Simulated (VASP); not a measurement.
A run of VASP 6.6.1:

File INCAR:

```
PREC = Accurate ; ENCUT = 900
EDIFF = 1E-7 ; ISMEAR = -1
SIGMA = 0.05 ; LREAL = False
LASPH = True ; NELM = 80
ALGO = Normal ; ISIF = 2
LWAVE = False ; LCHARG = False
LDIPOL = True ; IDIPOL = 3
DIPOL = 0.5 0.5 0.500 ; GGA = PE
```

KPOINTS

```
regular mesh
0
Gamma
  5 5 1
```

File POSCAR:

```
ZrGe2S
1.0
    3.6260000000      0.0000000000      0.0000000000
    0.0000000000      3.6260000000      0.0000000000
    0.0000000000      0.0000000000     23.0190000000
Ge Zr S
4 2 2
Direct
    0.0000000000      0.0000000000      0.3258178027
    0.5000000000      0.5000000000      0.3258178027
    0.0000000000      0.0000000000      0.6741821973
    0.5000000000      0.5000000000      0.6741821973
    0.0000000000      0.5000000000      0.4219663756
    0.5000000000      0.0000000000      0.5780336244
    0.5000000000      0.0000000000      0.4574995439
    0.0000000000      0.5000000000      0.5425004561
```

Potentials or basis: VASP PAW PBE potentials, release 54 (Ge_d, Zr_sv, S).

The run is started by

```console
$ cat potpaw_PBE.54/Ge_d/POTCAR potpaw_PBE.54/Zr_sv/POTCAR potpaw_PBE.54/S/POTCAR > POTCAR
$ mpirun -np 1 vasp_std > vasp.out
```

Hardware: 1 thread of Intel(R) Xeon(R) 6975P-C (Granite Rapids), with other jobs on the host.

Question: Estimate the wall time of this run.

Answer: Wall time 5 min on 1 thread of Intel(R) Xeon(R) 6975P-C (Granite Rapids), on a shared host, peak memory 0.74 GiB. Counts: scf iterations 24, k points 6.
